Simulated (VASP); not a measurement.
# ZnCl2: GW quasiparticle gap

Aim: the quasiparticle gap of ZnCl2, and what it costs to get it. The cell has space group P4_2/nmc. The start is a cell from a database of measured crystal structures.

Program: VASP 6.6.1. Level of theory: LDA; plane waves and PAW (Zn, Cl), in the first sound run; inputs show where later runs differ. Results are calculated unless marked as measured.

The database entry behind the starting cell has ideal inner coordinates that were not refined, so it need not match the best structure at ambient conditions.

**1. The structure**

The structure is tetragonal, space group P4_2/nmc (No. 137). Conventional cell: a = 3.700 Å, b = 3.700 Å, c = 10.670 Å, α = 90.00°, β = 90.00°, γ = 90.00°. Nearest to Zn lie 4 Cl at 2.28 Å. Nearest to Cl lie 2 Zn at 2.28 Å. Farther neighbours and most contacts between anions are not listed.

**2. Relaxation**

The atoms are relaxed first inside the given cell, which is kept (ISIF = 2), since band edges depend on the positions.

INCAR

```
SYSTEM = ZnCl2
PREC = Accurate
ENCUT = 400
EDIFF = 1E-06
NELM = 100
ISMEAR = 0
SIGMA = 0.05
LREAL = .FALSE.
ALGO = Normal
GGA = CA
NBANDS = 32
LWAVE = .FALSE.
LCHARG = .FALSE.
KPAR = 8
IBRION = 2
NSW = 60
ISIF = 2
EDIFFG = -0.01
```

POSCAR

```
ZnCl2
1.0
    3.7000000000      0.0000000000      0.0000000000
    0.0000000000      3.7000000000      0.0000000000
    0.0000000000      0.0000000000     10.6700000000
Zn Cl
2 4
Direct
    0.0000000000      0.0000000000      0.0000000000
    0.5000000000      0.5000000000      0.5000000000
    0.0000000000      0.5000000000      0.1250000000
    0.0000000000      0.5000000000      0.6250000000
    0.5000000000      0.0000000000      0.3750000000
    0.5000000000      0.0000000000      0.8750000000
```

KPOINTS

```
Automatic mesh
0
Gamma
6 6 2
0 0 0
```

PAW data sets: Zn and Cl (PBE family, release 64).

On the command line:

```sh
> mpirun -np 8 vasp_std
```

Output:

```text
[banner, memory and clock lines left out]
running    8 mpi-ranks, on    1 nodes
 distrk:  each k-point on    1 cores,    8 groups
 distr:  one band on    1 cores,    1 groups

 POSCAR found type information on POSCAR ZnCl
 POSCAR found :  2 types and       6 ions
|                                                                             |
|           W    W    AA    RRRRR   N    N  II  N    N   GGGG   !!!           |
|           W    W   A  A   R    R  NN   N  II  NN   N  G    G  !!!           |
|           W    W  A    A  R    R  N N  N  II  N N  N  G       !!!           |
|           W WW W  AAAAAA  RRRRR   N  N N  II  N  N N  G  GGG   !            |
|           WW  WW  A    A  R   R   N   NN  II  N   NN  G    G                |
|           W    W  A    A  R    R  N    N  II  N    N   GGGG   !!!           |
|                                                                             |
|     For optimal performance we recommend to set                             |
|       NCORE = 2 up to number-of-cores-per-socket                            |
|     NCORE specifies how many cores store one orbital (NPAR=cpu/NCORE).      |
|     This setting can greatly improve the performance of VASP for DFT.       |
|     The default, NCORE=1 might be grossly inefficient on modern             |
|     multi-core architectures or massively parallel machines. Do your        |
|     Unfortunately you need to use the default for GW and RPA                |
|     calculations (for HF NCORE is supported but not extensively tested      |
|     yet).                                                                   |
|                                                                             |

|                                                                             |
|               ----> ADVICE to this user running VASP <----                  |
|                                                                             |
|     You enforced a specific xc type in the INCAR file but a different       |
|     [... a line on the potential file left out ...]
|     I HOPE YOU KNOW WHAT YOU ARE DOING!                                     |
|                                                                             |

 LDA part: xc-table for (Slater(with rela. corr.)+CA(PZ))
 , standard interpolation
 POSCAR, INCAR and KPOINTS ok, starting setup
 FFT: planning ... GRIDC
 FFT: planning ... GRID_SOFT
 FFT: planning ... GRID
 WAVECAR not read
 entering main loop
       N       E                     dE             d eps       ncg     rms          rms(c)
DAV:   1     0.405073013815E+03    0.40507E+03   -0.20647E+04  1280   0.142E+03
DAV:   2     0.270325234154E+02   -0.37804E+03   -0.36321E+03  1544   0.346E+02
DAV:   3    -0.193242692239E+02   -0.46357E+02   -0.46150E+02  1520   0.129E+02
DAV:   4    -0.204851719497E+02   -0.11609E+01   -0.11596E+01  1536   0.238E+01
DAV:   5    -0.205090289077E+02   -0.23857E-01   -0.23855E-01  1528   0.328E+00    0.104E+01
DAV:   6    -0.195625523294E+02    0.94648E+00   -0.19417E+00  1880   0.537E+01    0.806E+00
DAV:   7    -0.195679636195E+02   -0.54113E-02   -0.20744E+00  1552   0.823E+00    0.253E+00
DAV:   8    -0.195354948222E+02    0.32469E-01   -0.25918E-01  1696   0.737E+00    0.691E-01
DAV:   9    -0.195334841894E+02    0.20106E-02   -0.39840E-02  1728   0.423E+00    0.202E-01
DAV:  10    -0.195337212111E+02   -0.23702E-03   -0.47869E-03  1696   0.846E-01    0.880E-02
DAV:  11    -0.195337868702E+02   -0.65659E-04   -0.46633E-04  1680   0.159E-01    0.405E-02
DAV:  12    -0.195338075731E+02   -0.20703E-04   -0.42761E-05  1488   0.945E-02    0.198E-02
DAV:  13    -0.195338018168E+02    0.57563E-05   -0.26250E-05  1912   0.100E-01    0.776E-03
DAV:  14    -0.195338022269E+02   -0.41007E-06   -0.47308E-06  1360   0.127E-02
   1 F= -.19533802E+02 E0= -.19533802E+02  d E =-.195338E+02
 curvature:   0.00 expect dE= 0.000E+00 dE for cont linesearch  0.000E+00
 trial: gam= 0.00000 g(F)=  0.822E-02 g(S)=  0.000E+00 ort = 0.000E+00 (trialstep = 0.100E+01)
 search vector abs. value=  0.822E-02
 bond charge predicted
       N       E                     dE             d eps       ncg     rms          rms(c)
DAV:   1    -0.195372979320E+02   -0.34961E-02   -0.74861E-01  1280   0.359E+00    0.566E-01
DAV:   2    -0.195407826283E+02   -0.34847E-02   -0.38399E-02  1536   0.109E+00    0.237E-01
DAV:   3    -0.195406612447E+02    0.12138E-03   -0.47957E-04  1480   0.173E-01    0.177E-01
DAV:   4    -0.195405916113E+02    0.69633E-04   -0.50669E-04  1568   0.145E-01    0.642E-02
DAV:   5    -0.195405968190E+02   -0.52077E-05   -0.88717E-05  1424   0.609E-02    0.204E-02
DAV:   6    -0.195405963404E+02    0.47857E-06   -0.14308E-06   928   0.211E-02
   2 F= -.19540596E+02 E0= -.19540596E+02  d E =-.679411E-02
[...]
3 F= -.19545499E+02 E0= -.19545499E+02  d E =-.116968E-01
 curvature:  -1.41 expect dE=-0.449E-04 dE for cont linesearch -0.449E-04
 ZBRENT: extrapolating
 opt :   2.8430  next Energy=   -19.545544 (dE=-0.117E-01)
 bond charge predicted
       N       E                     dE             d eps       ncg     rms          rms(c)
DAV:   1    -0.195454424679E+02    0.56017E-04   -0.23344E-02  1280   0.638E-01    0.958E-02
DAV:   2    -0.195455523458E+02   -0.10988E-03   -0.12107E-03  1536   0.194E-01    0.422E-02
DAV:   3    -0.195455485654E+02    0.37805E-05   -0.15278E-05  1472   0.319E-02    0.317E-02
DAV:   4    -0.195455463418E+02    0.22235E-05   -0.15802E-05  1536   0.260E-02    0.116E-02
DAV:   5    -0.195455465014E+02   -0.15956E-06   -0.26369E-06  1072   0.111E-02
   4 F= -.19545547E+02 E0= -.19545547E+02  d E =-.117443E-01
 curvature:  -1.42 expect dE=-0.335E-09 dE for cont linesearch -0.335E-09
 trial: gam=-0.00017 g(F)=  0.236E-09 g(S)=  0.000E+00 ort = 0.139E-05 (trialstep = 0.137E+01)
 search vector abs. value=  0.100E-09
 reached required accuracy - stopping structural energy minimisation
```

Wall time 12 s (8 MPI ranks of Intel Xeon Platinum 8488C (Sapphire Rapids), shared host); peak memory 1.7 GiB; 86 s of CPU time.

The logs omit lines about the potential files and the build; timing stands in the text.

Parts of OUTCAR (step 2):

```text
ion  position               nearest neighbor table
   1  0.000  0.000  0.000-   3 2.28   6 2.28   3 2.28   6 2.28
   2  0.500  0.500  0.500-   4 2.28   5 2.28   5 2.28   4 2.28
   3  0.000  0.500  0.125-   1 2.28   1 2.28
   4  0.000  0.500  0.625-   2 2.28   2 2.28
   5  0.500  0.000  0.375-   2 2.28   2 2.28
   6  0.500  0.000  0.875-   1 2.28   1 2.28

  LATTYP: Found a simple tetragonal cell.
 ALAT       =     3.7000000000
 C/A-ratio  =     2.8837837838

 Subroutine GETGRP returns: Found 16 space group operations
 (whereof  8 operations were pure point group operations)

The static configuration has the point symmetry D_2d.
 The point group associated with its full space group is D_4h.

 Found     20 irreducible k-points:

   k-points           NKPTS =     20   k-points in BZ     NKDIM =     20   number of bands    NBANDS=     32

   dimension x,y,z NGX =    24 NGY =   24 NGZ =   70
   dimension x,y,z NGXF=    48 NGYF=   48 NGZF=  140

   ENCUT  =  400.0 eV  29.40 Ry    5.42 a.u.   6.03  6.03 17.40*2*pi/ulx,y,z

   NELECT =      52.0000    total number of electrons

 k-points in reciprocal lattice and weights: Automatic mesh
   0.00000000  0.00000000  0.00000000       0.014
   0.16666667  0.00000000  0.00000000       0.056
   0.33333333  0.00000000  0.00000000       0.056
   0.50000000  0.00000000  0.00000000       0.028
   0.16666667  0.16666667  0.00000000       0.056
   0.33333333  0.16666667  0.00000000       0.111
   0.50000000  0.16666667  0.00000000       0.056
   0.33333333  0.33333333  0.00000000       0.056
   0.50000000  0.33333333  0.00000000       0.056
[...]
0.50000000  0.33333333  0.50000000       0.056
   0.50000000  0.50000000  0.50000000       0.014

 average (electrostatic) potential at core
       1 -37.6097       2 -37.6097       3 -94.7185       4 -94.7185       5 -94.7185
       6 -94.7185

 E-fermi :  -0.6569

 k-point     1 :       0.0000    0.0000    0.0000
  band No.  band energies     occupation
    ...
     22      -1.1620      2.00000
     23      -1.1620      2.00000
     24      -0.9600      2.00000
     25      -0.8743      2.00000
     26      -0.8743      2.00000
     27       2.7459      0.00000
     28       4.0352      0.00000
     29       4.6070      0.00000
     30       5.0543      0.00000
     31       7.5360      0.00000
    ...

 k-point     2 :       0.1667    0.0000    0.0000
  band No.  band energies     occupation
    ...
     22      -1.3569      2.00000
     23      -1.3141      2.00000
     24      -1.1465      2.00000
     25      -1.1335      2.00000
     26      -0.8976      2.00000
     27       3.4041      0.00000
     28       4.2165      0.00000
     29       5.3805      0.00000
     30       5.6636      0.00000
     31       7.4377      0.00000
    ...

 k-point     3 :       0.3333    0.0000    0.0000
  band No.  band energies     occupation
    ...
     22      -1.6328      2.00000
     23      -1.4992      2.00000
     24      -1.3877      2.00000
     25      -1.1179      2.00000
     26      -0.9757      2.00000
     27       4.1334      0.00000
     28       4.2734      0.00000
     29       6.4726      0.00000
     30       6.7656      0.00000
     31       7.5277      0.00000
    ...

  Total       -1.9700489     -1.9700489     -1.0655544      0.0000000     -0.0000000      0.0000000
  in kB      -21.6082566    -21.6082566    -11.6874112      0.0000000     -0.0000000      0.0000000
  external PRESSURE =     -18.3013081 kB  Pullay stress =       0.0000000 kB

  energy-cutoff  :      400.00
  volume of cell :      146.07
      direct lattice vectors                 reciprocal lattice vectors
     3.700000000  0.000000000  0.000000000     0.270270270  0.000000000  0.000000000
     0.000000000  3.700000000  0.000000000     0.000000000  0.270270270  0.000000000
     0.000000000  0.000000000 10.670000000     0.000000000  0.000000000  0.093720712

 POSITION                                       TOTAL-FORCE (eV/Angst)
 -----------------------------------------------------------------------------------
      0.00000      0.00000      0.00000         0.000000     -0.000000      0.000000
      1.85000      1.85000      5.33500         0.000000      0.000000      0.000000
      0.00000      1.85000      1.30545         0.000000      0.000000     -0.000035
      3.70000      1.85000      6.64045         0.000000      0.000000     -0.000035
      1.85000      0.00000      4.02955        -0.000000      0.000000      0.000035
      1.85000      0.00000      9.36455         0.000000     -0.000000      0.000035
 -----------------------------------------------------------------------------------
    total drift:                                0.000000      0.000000     -0.000000

  FREE ENERGIE OF THE ION-ELECTRON SYSTEM (eV)
  ---------------------------------------------------
  free  energy   TOTEN  =       -19.5455465014 eV

  energy  without entropy=      -19.5455465014  energy(sigma->0) =      -19.54554650

 reached required accuracy - stopping structural energy minimisation

[... 3 further parts left out ...]
```

CONTCAR:

```
ZnCl2
   1.00000000000000
     3.7000000000000002    0.0000000000000000    0.0000000000000000
     0.0000000000000000    3.7000000000000002    0.0000000000000000
     0.0000000000000000    0.0000000000000000   10.6699999999999999
  Zn              Cl
     2     4
Direct
     0.0000000000000000    0.0000000000000000    0.0000000000000000
     0.5000000000000000    0.5000000000000000    0.5000000000000000
     0.0000000000000000    0.5000000000000000    0.1223474513730359
     1.0000000000000000    0.5000000000000000    0.6223474513730358
     0.5000000000000000    0.0000000000000000    0.3776525486269641
     0.5000000000000000    0.0000000000000000    0.8776525486269642
```

The PAW data sets were made with PBE, though LDA sets exist; this is a small mismatch. The run keeps the 16 symmetry operations of its start, so it cannot find a distortion of lower symmetry.

The steps of the relaxation:

| step | energy less that of the first step (eV) | largest force (eV/Å) |
| --- | --- | --- |
| 1 | 0.0000 | 0.2064 |
| 2 | -0.0068 | 0.1339 |
| 3 | -0.0117 | 0.0128 |
| 4 | -0.0117 | 0.0000 |

The atoms that moved most (Å):

| atom | dx | dy | dz | length |
| --- | --- | --- | --- | --- |
| Cl3 | 0.000 | 0.000 | -0.028 | 0.028 |
| Cl4 | 0.000 | 0.000 | -0.028 | 0.028 |
| Cl6 | 0.000 | 0.000 | 0.028 | 0.028 |
| Cl5 | 0.000 | 0.000 | 0.028 | 0.028 |

Final coordinates:

```xyz
6
Lattice="3.7000 0.0000 0.0000 0.0000 3.7000 0.0000 0.0000 0.0000 10.6700" Properties=species:S:1:pos:R:3 pbc="T T T"
Zn    0.0000    0.0000    0.0000
Zn    1.8500    1.8500    5.3350
Cl    0.0000    1.8500    1.3054
Cl    0.0000    1.8500    6.6404
Cl    1.8500    0.0000    4.0296
Cl    1.8500    0.0000    9.3646
```

This step gave:

```
free energy (TOTEN) : -19.55 eV
Fermi energy        : -0.6569 eV
pressure            : -1.830 GPa
```

At LDA, with these data sets, the largest force is down to 3.5e-5 eV/Å.

[end of part 1 of 3]

[Lines on the potential files, build, host, timing and source positions are cut from VASP's logs without a mark.]

[Logs are printed without paths, hosts, clocks, repeated set-up lines and the standing remarks that a program may print on its own settings, such as how far it seeks lower states.]

[Hosts, paths, dates, database ids (printed as entryN), source tags and the programs' standing remarks are cut or masked in the printed files.]

[Pressures printed for these runs are not shown converged in the cutoff: they can be off by several GPa and have the wrong sign.]

[In band tables of VASP the shares of atoms and orbitals are scaled to a sum of 1 inside the atoms' spheres.]
